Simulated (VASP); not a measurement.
# SrTl (Pm-3m) in VASP: single point with r2SCAN

Aim: the single point of SrTl with r2SCAN.

All numbers are computed with VASP 6.6.1; they aren't measurements. Logs are shortened: lines on timing, memory, paths and dates and some standing lists are left out, and cuts for length are marked.

### 1 The cell of the first run

It takes space group Pm-3m (No. 221, cubic). Conventional cell: a = 4.032 Å, b = 4.032 Å, c = 4.032 Å, α = 90.00°, β = 90.00°, γ = 90.00°. Sr (site symmetry m-3m) has 8 Tl at 3.49 Å and 6 Sr at 4.03 Å within 4.6 Å. Within 4.6 Å of Tl (site symmetry m-3m) lie 8 Sr at 3.49 Å and 6 Tl at 4.03 Å.

### 2 Single point, r2SCAN

POSCAR

```
SrTl
1.0
    4.0320000000      0.0000000000      0.0000000000
    0.0000000000      4.0320000000      0.0000000000
    0.0000000000      0.0000000000      4.0320000000
Sr Tl
1 1
Direct
    0.0000000000      0.0000000000      0.0000000000
    0.5000000000      0.5000000000      0.5000000000
```

INCAR.step1

```
PREC     = Accurate       # precision mode
ENCUT    = 520            # plane-wave cutoff, eV
ISMEAR   = 0              # smearing method
SIGMA    = 0.15           # smearing width, eV
LREAL    = F              # projectors in reciprocal space
LASPH    = T              # aspherical terms in the spheres
NELM     = 80             # most SCF steps
NBANDS   = 18             # bands
GGA      = PE             # functional
ALGO     = Normal         # electronic algorithm
EDIFF    = 1E-4           # SCF threshold, eV
LWAVE    = T              # write WAVECAR
LCHARG   = F              # write CHGCAR
```

INCAR.step2

```
PREC     = Accurate       # precision mode
ENCUT    = 520            # plane-wave cutoff, eV
EDIFF    = 1E-7           # SCF threshold, eV
ISMEAR   = 0              # smearing method
SIGMA    = 0.15           # smearing width, eV
LREAL    = F              # projectors in reciprocal space
LASPH    = T              # aspherical terms in the spheres
NELM     = 80             # most SCF steps
ALGO     = Normal         # electronic algorithm
ISIF     = 2              # what is computed and relaxed
LWAVE    = F              # write WAVECAR
LCHARG   = T              # write CHGCAR
METAGGA  = R2SCAN         # meta-GGA
LMIXTAU  = T            
LELF     = T              # ELF
LVHAR    = T            
NBANDS   = 18             # bands
ISTART   = 1
```

KPOINTS

```
Automatic mesh
0
Gamma
  14 14 14
```

Potentials or basis: VASP PAW PBE potentials, release 64 (Sr_sv, Tl_d).

Launch:

```sh
cat potpaw_PBE.64/Sr_sv/POTCAR potpaw_PBE.64/Tl_d/POTCAR > POTCAR
cp INCAR.step1 INCAR
mpirun -np 1 vasp_std > vasp.out
cp INCAR.step2 INCAR
mpirun -np 1 vasp_std > vasp.out
```

OUTCAR:

```text
PREC = Accurate
   ENCUT = 520
   EDIFF = 1E-7
   ISMEAR = 0
   LREAL = F
   LASPH = T
   NELM = 80
   ISIF = 2
   METAGGA = R2SCAN
   ISTART = 1

 ion  position               nearest neighbor table
   1  0.000  0.000  0.000-   2 3.49   2 3.49   2 3.49   2 3.49   2 3.49   2 3.49   2 3.49   2 3.49

   2  0.500  0.500  0.500-   1 3.49   1 3.49   1 3.49   1 3.49   1 3.49   1 3.49   1 3.49   1 3.49

  LATTYP: Found a simple cubic cell.
 ALAT       =     4.0320000000

  Lattice vectors:

 A1 = (   4.0320000000,   0.0000000000,   0.0000000000)
 A2 = (   0.0000000000,   4.0320000000,   0.0000000000)
 A3 = (   0.0000000000,   0.0000000000,   4.0320000000)

Analysis of symmetry for initial positions (statically):
=====================================================================
 Subroutine PRICEL returns:
 Original cell was already a primitive cell.

 Routine SETGRP: Setting up the symmetry group for a
 simple cubic supercell.

 Subroutine GETGRP returns: Found 48 space group operations
 (whereof 48 operations were pure point group operations)
 out of a pool of 48 trial point group operations.

The static configuration has the point symmetry O_h .

Analysis of symmetry for dynamics (positions and initial velocities):
=====================================================================
 Subroutine PRICEL returns:
 Original cell was already a primitive cell.

 Routine SETGRP: Setting up the symmetry group for a
 simple cubic supercell.

 Subroutine GETGRP returns: Found 48 space group operations
 (whereof 48 operations were pure point group operations)
 out of a pool of 48 trial point group operations.

The dynamic configuration has the point symmetry O_h .

 Subroutine INISYM returns: Found 48 space group operations
 (whereof 48 operations are pure point group operations),
 and found     1 'primitive' translations

----------------------------------------------------------------------------------------

                                     Primitive cell

  volume of cell :      65.5483

  direct lattice vectors                    reciprocal lattice vectors
     4.032000000  0.000000000  0.000000000     0.248015873  0.000000000  0.000000000
     0.000000000  4.032000000  0.000000000     0.000000000  0.248015873  0.000000000
     0.000000000  0.000000000  4.032000000     0.000000000  0.000000000  0.248015873

  length of vectors
     4.032000000  4.032000000  4.032000000     0.248015873  0.248015873  0.248015873

  position of ions in fractional coordinates (direct lattice)
     0.000000000  0.000000000  0.000000000
     0.500000000  0.500000000  0.500000000

  ion indices of the primitive-cell ions
   primitive index   ion index
                 1           1
                 2           2

----------------------------------------------------------------------------------------

 KPOINTS: Automatic mesh

Automatic generation of k-mesh.
 Grid dimensions read from file:
 generate k-points for:   14   14   14

 Generating k-lattice:

  Cartesian coordinates                     Fractional coordinates (reciprocal lattice)
     0.017715420  0.000000000  0.000000000     0.071428571  0.000000000  0.000000000
     0.000000000  0.017715420  0.000000000     0.000000000  0.071428571  0.000000000
     0.000000000  0.000000000  0.017715420     0.000000000  0.000000000  0.071428571

  Length of vectors
     0.017715420  0.017715420  0.017715420

  Shift w.r.t. Gamma in fractional coordinates (k-lattice)
     0.000000000  0.000000000  0.000000000

 Subroutine IBZKPT returns following result:
 ===========================================

 Found    120 irreducible k-points:

 Following reciprocal coordinates:
            Coordinates               Weight
  0.000000  0.000000  0.000000      1.000000
  0.071429  0.000000  0.000000      6.000000
  0.142857  0.000000  0.000000      6.000000
  0.214286  0.000000  0.000000      6.000000
  0.285714  0.000000  0.000000      6.000000
  0.357143  0.000000  0.000000      6.000000
[... 16 lines left out ...]
  0.285714  0.214286  0.000000     24.000000
  0.357143  0.214286  0.000000     24.000000
 [... further k-points ...]
   k-points           NKPTS =    120   k-points in BZ     NKDIM =    120   number of bands    NBANDS=     18
   number of dos      NEDOS =    301   number of ions     NIONS =      2
   total plane-waves  NPLWV =  27000
   dimension x,y,z NGX =    30 NGY =   30 NGZ =   30
   dimension x,y,z NGXF=    60 NGYF=   60 NGZF=   60
   ions per type =               1   1
   NGX,Y,Z   is equivalent  to a cutoff of  12.37, 12.37, 12.37 a.u.
   NGXF,Y,Z  is equivalent  to a cutoff of  24.74, 24.74, 24.74 a.u.
 SYSTEM =  unknown system
   PREC   = accura    normal or accurate (medium, high low for compatibility)
   ISTART =      1    job   : 0-new  1-cont  2-samecut
   ICHARG =      0    charge: 1-file 2-atom 10-const
   ISPIN  =      1    spin polarized calculation?
   LNONCOLLINEAR =      F non collinear calculations
   LSORBIT =      F    spin-orbit coupling
   LASPH  =      T    aspherical Exc in radial PAW
   ENCUT  =  520.0 eV  38.22 Ry    6.18 a.u.   7.50  7.50  7.50*2*pi/ulx,y,z
   NELM   =     80;   NELMIN=  2; NELMDL=  0     # of ELM steps
   EDIFF  = 0.1E-06   stopping-criterion for ELM
   LREAL  =      F    real-space projection
   EDIFFG = 0.1E-05   stopping-criterion for IOM
   NSW    =      0    number of steps for IOM
   IBRION =     -1    ionic relax: 0-MD 1-quasi-New 2-CG
   NFREE  =      0    steps in history (QN), initial steepest desc. (CG)
   ISIF   =      2    stress and relaxation
   ISYM   =      2    0-nonsym 1-usesym 2-fastsym
   POTIM  = 0.5000    time-step for ionic-motion
   TEBEG  =    0.0;   TEEND  =   0.0 temperature during run
   PSTRESS=    0.0 pullay stress
   NELECT =      23.0000    total number of electrons
   NUPDOWN=      -1.0000    fix difference up-down
   EMIN   =  10.00;   EMAX   =-10.00  energy-range for DOS
   EFERMI =   0.00;   METHOD = LEGACY
   ISMEAR =     0;   SIGMA  =   0.15  broadening in eV -4-tet -1-fermi 0-gaus
   EFERMI_NEDOS =   21; number of points for ismear=-14 and -15
   IALGO  =     38    algorithm
   IMIX   =      4    mixing-type and parameters
     AMIX     =   0.40;   BMIX     =  1.00
     AMIX_MAG =   1.60;   BMIX_MAG =  1.00
  volume/ion in A,a.u.               =      32.77       221.17
  Fermi-wavevector in a.u.,A,eV,Ry     =   1.154685  2.182039 18.140618  1.333298
  Thomas-Fermi vector in A             =   2.291320
   LORBIT       =      0    0 simple, 1 ext, 2 COOP (PROOUT), +10 PAW based schemes
   METAGGA = R2SCAN    functional components
   LHFCALC =     F    Hartree Fock is set to
   AEXX    =    0.0000 exact exchange contribution
   IVDW    =     0    specifies the selected vdW correction
   LEPSILON=     F    determine dielectric tensor
   LRPA    =     F    only Hartree local field effects (RPA)
 non-spin polarized calculation
 Gauss-broadening in eV      SIGMA  =   0.15
  energy-cutoff  :      520.00
  volume of cell :       65.55
 maximum number of plane-waves:      1791
 NGX is ok and might be reduce to    30
   NGX = 15   NGY = 15   NGZ = 15

 number of electron      23.0000007 magnetization

 Free energy of the ion-electron system (eV)
  ---------------------------------------------------
  ext. energy  EPLUGINS =         0.00000000
  ---------------------------------------------------
  free energy    TOTEN  =       -69.32444458 eV

  energy without entropy =      -69.31702836  energy(sigma->0) =      -69.32073647

 E-fermi :   4.4688     XC(G=0):  -9.9120

 val. band max:        4.4344833945   @ k =   0.5000   0.2857   0.0000
 cond. band min:       4.5482685277   @ k =   0.5000   0.2143   0.2143
 fundamental gap:      0.1137851333
 Fermi energy:         4.4688190770

 k-point     1 :       0.0000    0.0000    0.0000
  band No.  band energies     occupation
      1     -32.8418      2.00000
      2     -14.1751      2.00000
      3     -14.1751      2.00000
      4     -14.1751      2.00000
      5      -7.4953      2.00000
      6      -7.4953      2.00000
[... 10 lines left out ...]
     17       9.9173      0.00000
     18       9.9173      0.00000

 k-point     2 :       0.0714    0.0000    0.0000
  band No.  band energies     occupation
      1     -32.8413      2.00000
      2     -14.1865      2.00000
      3     -14.1744      2.00000
      4     -14.1744      2.00000
      5      -7.4944      2.00000
      6      -7.4866      2.00000
[... 10 lines left out ...]
     17      10.0401      0.00000
     18      10.0779      0.00000

 k-point     3 :       0.1429    0.0000    0.0000
  band No.  band energies     occupation
      1     -32.8397      2.00000
      2     -14.2182      2.00000
      3     -14.1725      2.00000
      4     -14.1725      2.00000
      5      -7.4919      2.00000
      6      -7.4623      2.00000
[... 10 lines left out ...]
     17      10.3675      0.00000
     18      10.3675      0.00000

 k-point     4 :       0.2143    0.0000    0.0000
  band No.  band energies     occupation
      1     -32.8375      2.00000
      2     -14.2636      2.00000
      3     -14.1699      2.00000
      4     -14.1699      2.00000
      5      -7.4883      2.00000
      6      -7.4273      2.00000
[... 10 lines left out ...]
     17      10.8351      0.00000
     18      10.8351      0.00000

 k-point     5 :       0.2857    0.0000    0.0000
  band No.  band energies     occupation
      1     -32.8350      2.00000
      2     -14.3131      2.00000
      3     -14.1669      2.00000
      4     -14.1669      2.00000
      5      -7.4842      2.00000
      6      -7.3886      2.00000
[... 10 lines left out ...]
     17      11.4051      0.00000
     18      11.4051      0.00000

 k-point     6 :       0.3571    0.0000    0.0000
  band No.  band energies     occupation
      1     -32.8328      2.00000
      2     -14.3572      2.00000
      3     -14.1642      2.00000
      4     -14.1642      2.00000
      5      -7.4806      2.00000
      6      -7.3840      2.00000
[... 307 lines left out ...]
 k-point    21 :       0.5000    0.1429    0.0000
  band No.  band energies     occupation
      1     -32.8287      2.00000
      2     -14.3887      2.00000
      3     -14.1975      2.00000
      4     -14.1568      2.00000
      5      -7.4568      2.00000
      6      -7.4096      2.00000
[... 10 lines left out ...]
     17      10.7481      0.00000
     18      12.0648      0.00000

 k-point    22 :       0.2143    0.2143    0.0000
  band No.  band energies     occupation
      1     -32.8333      2.00000
      2     -14.2614      2.00000
      3     -14.2437      2.00000
      4     -14.1628      2.00000
      5      -7.4549      2.00000
      6      -7.3959      2.00000
[... 10 lines left out ...]
     17       9.4714      0.00000
     18      11.6853      0.00000

 k-point    23 :       0.2857    0.2143    0.0000
  band No.  band energies     occupation
      1     -32.8308      2.00000
      2     -14.3005      2.00000
      3     -14.2449      2.00000
      4     -14.1588      2.00000
      5      -7.4472      2.00000
      6      -7.4090      2.00000
[... 10 lines left out ...]
     17       9.6880      0.00000
     18      11.9027      0.00000

 k-point    24 :       0.3571    0.2143    0.0000
  band No.  band energies     occupation
      1     -32.8286      2.00000
      2     -14.3409      2.00000
      3     -14.2402      2.00000
      4     -14.1551      2.00000
      5      -7.4427      2.00000
      6      -7.4204      2.00000
[... 10 lines left out ...]
     17      10.0854      0.00000
     18      12.0148      0.00000

 [... further k-points ...]

------------------------ aborting loop because EDIFF is reached ----------------------------------------

  FORCE on cell =-STRESS in cart. coord.  units (eV):
  Direction    XX          YY          ZZ          XY          YZ          ZX
  --------------------------------------------------------------------------------------
  -------------------------------------------------------------------------------------
  Total        0.3369660      0.3369660      0.3369660     -0.0000000      0.0000000     -0.0000000
  in kB        8.2363553      8.2363553      8.2363553     -0.0000000      0.0000000     -0.0000000
  external PRESSURE =       8.2363553 kB  Pullay stress =       0.0000000 kB

 VOLUME and BASIS-vectors are now :
 -----------------------------------------------------------------------------
  energy-cutoff  :      520.00
  volume of cell :       65.55
      direct lattice vectors                 reciprocal lattice vectors
     4.032000000  0.000000000  0.000000000     0.248015873  0.000000000  0.000000000
     0.000000000  4.032000000  0.000000000     0.000000000  0.248015873  0.000000000
     0.000000000  0.000000000  4.032000000     0.000000000  0.000000000  0.248015873

 POSITION                                       TOTAL-FORCE (eV/Angst)
 -----------------------------------------------------------------------------------
      0.00000      0.00000      0.00000         0.000000      0.000000      0.000000
      2.01600      2.01600      2.01600         0.000000      0.000000      0.000000
 -----------------------------------------------------------------------------------
    total drift:                                0.000000      0.000000      0.000000

  FREE ENERGIE OF THE ION-ELECTRON SYSTEM (eV)
  ---------------------------------------------------
  free  energy   TOTEN  =       -69.3244445770 eV

  energy  without entropy=      -69.3170283599  energy(sigma->0) =      -69.32073647
```

Run time: 6.5 min. Hardware: 1 thread of Intel Xeon Platinum 8559C (Emerald Rapids), shared host; peak memory 0.28 GiB.

Results:

```
Free energy            : -69.3244 eV
Pressure               : 0.8 GPa
Band gap on the k mesh : zero (an odd number of electrons rules out a gap without spin polarisation)
```

Levels at points of the mesh, in eV from the Fermi level:
| k point | band 9 | band 10 | band 11 | band 12 | band 13 | band 14 |
| --- | --- | --- | --- | --- | --- | --- |
| (0.00, 0.00, 0.00) | -11.83 | -8.34 | 1.50 | 1.50 | 2.99 | 2.99 |
| (0.50, 0.00, 0.00) | -11.79 | -6.78 | -3.06 | 1.76 | 1.76 | 1.94 |
| (0.50, 0.50, 0.00) | -11.69 | -6.29 | -0.99 | -0.99 | 1.34 | 4.04 |
| (0.50, 0.50, 0.50) | -11.68 | -4.90 | -1.59 | -1.59 | -1.59 | 4.82 |

Caveat: the PAW data sets were made with another functional, which shifts forces and pressure a little; spin-orbit coupling is left out, which moves the levels of the heavy elements.

The gap in the log of VASP goes by the Fermi energy; the results here count the filled bands.